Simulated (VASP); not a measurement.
Here is a VASP 6.6.1 calculation.

Contents of INCAR:

```
SYSTEM = MgB2
PREC     = Accurate       ! precision mode
ENCUT    = 600            ! plane-wave cutoff, eV
EDIFF    = 1E-6           ! SCF threshold, eV
ISMEAR   = 0              ! smearing method
SIGMA    = 0.1            ! smearing width, eV
LREAL    = .FALSE.        ! projectors in reciprocal space
LASPH    = .TRUE.         ! aspherical terms in the spheres
NELM     = 80             ! most SCF steps
ALGO     = Normal         ! electronic algorithm
ISIF     = 3              ! what is computed and relaxed
LWAVE    = .FALSE.        ! write WAVECAR
LCHARG   = .FALSE.        ! write CHGCAR
GGA      = PE             ! functional
IBRION   = 2              ! ionic algorithm
NSW      = 80             ! ionic steps
EDIFFG   = -0.05          ! ionic threshold
PSTRESS  = 61.5
```

The input KPOINTS:

```
regular mesh
0
G
  9 9 6
  0 0 0
```

File POSCAR:

```
MgB2
1.0
    3.0850000000      0.0000000000      0.0000000000
   -1.5425000000      2.6716883707      0.0000000000
    0.0000000000      0.0000000000      3.5230000000
Mg B
1 2
Direct
    0.0000000000      0.0000000000      0.0000000000
    0.3333333333      0.6666666667      0.5000000000
    0.6666666667      0.3333333333      0.5000000000
```

Potentials or basis: VASP PAW PBE potentials, release 64 (Mg, B).

Launch:

```sh
$ cat potpaw_PBE.64/Mg/POTCAR potpaw_PBE.64/B/POTCAR > POTCAR
$ mpirun -np 1 vasp_std > vasp.out
```

Problem. What does it give for the relaxed cell?

Solution. a = 3.039 Å, b = 3.039 Å, c = 3.466 Å, α = 90.00°, β = 90.00°, γ = 120.00°.

Problem. What does it give for the relaxed volume?

Solution. 9.24 Å³/atom.

Problem. What does it give for the space group after relaxing (to 0.05 Å)?

Solution. P6/mmm (No. 191).

Step by step:
| step | energy change (eV) | largest force (eV/Å) | pressure (GPa) | volume (Å³) |
| --- | --- | --- | --- | --- |
| 1 | 0.0000 | 0.0000 | -1.30 | 29.04 |
| 2 | 0.0476 | 0.0000 | 10.01 | 27.19 |
| 3 | 0.0177 | 0.0000 | 6.04 | 27.77 |
| 4 | 0.0188 | 0.0000 | 6.13 | 27.73 |

Caveat: the cell is relaxed towards a set pressure, so the enthalpy falls and the energy may rise; the relaxation stopped at a loose force limit of 0.05 eV/Å, so its end isn't a converged minimum.

The PBE cell relaxation behind this (3 atoms in its input) needed 24 s of wall time on one MPI rank of AMD EPYC 9R14 (Zen 4). The host was shared, so the time is rough.
